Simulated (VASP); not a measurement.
Cs2AgSbBr6, 10 atoms in the cell. It takes space group Fm-3m (No. 225, cubic). Conventional cell: a = 11.379 Å, b = 11.379 Å, c = 11.379 Å, α = 90.00°, β = 90.00°, γ = 90.00°. Cs (site symmetry -43m) has 12 Br at 4.02 Å as nearest neighbours. Ag (site symmetry m-3m) has 6 Br at 2.86 Å as nearest neighbours. Sb (site symmetry m-3m) has 6 Br at 2.83 Å as nearest neighbours. Br (site symmetry 4mm) has 1 Sb at 2.83 Å and 1 Ag at 2.86 Å as nearest neighbours. The cell comes from a database or a generator and needn't be the stable form of this composition.

- Program: VASP 6.6.1
- Task: relaxation of cell and atoms
- Functional: PBE
- Potentials or basis: VASP PAW PBE potentials, release 64 (Cs_sv, Ag, Sb, Br)
- Cutoff: 600 eV
- k mesh: 4 × 4 × 4
- Occupations: gaussian, width 0.03 eV
- Spin: no spin polarisation
- Further INCAR settings: ALGO = Normal; EDIFF = 1e-06; IBRION = 2; EDIFFG = -0.01; NSW = 90; ISIF = 3

Potentials or basis: VASP PAW PBE potentials, release 64 (Cs_sv, Ag, Sb, Br).

Command:

```bash
$ cat potpaw_PBE.64/Cs_sv/POTCAR potpaw_PBE.64/Ag/POTCAR potpaw_PBE.64/Sb/POTCAR potpaw_PBE.64/Br/POTCAR > POTCAR
$ mpirun -np 2 vasp_std > vasp.out
```

Hardware: 2 MPI ranks on AMD EPYC 9R14 (Zen 4), with other jobs on the host.

Question: Estimate the wall time of this run.

Answer: It took 3.3 min on 2 MPI ranks on AMD EPYC 9R14 (Zen 4) (shared host), peak memory 0.7 GiB a rank. Counts: scf iterations 27, k points 8, ion steps 3.
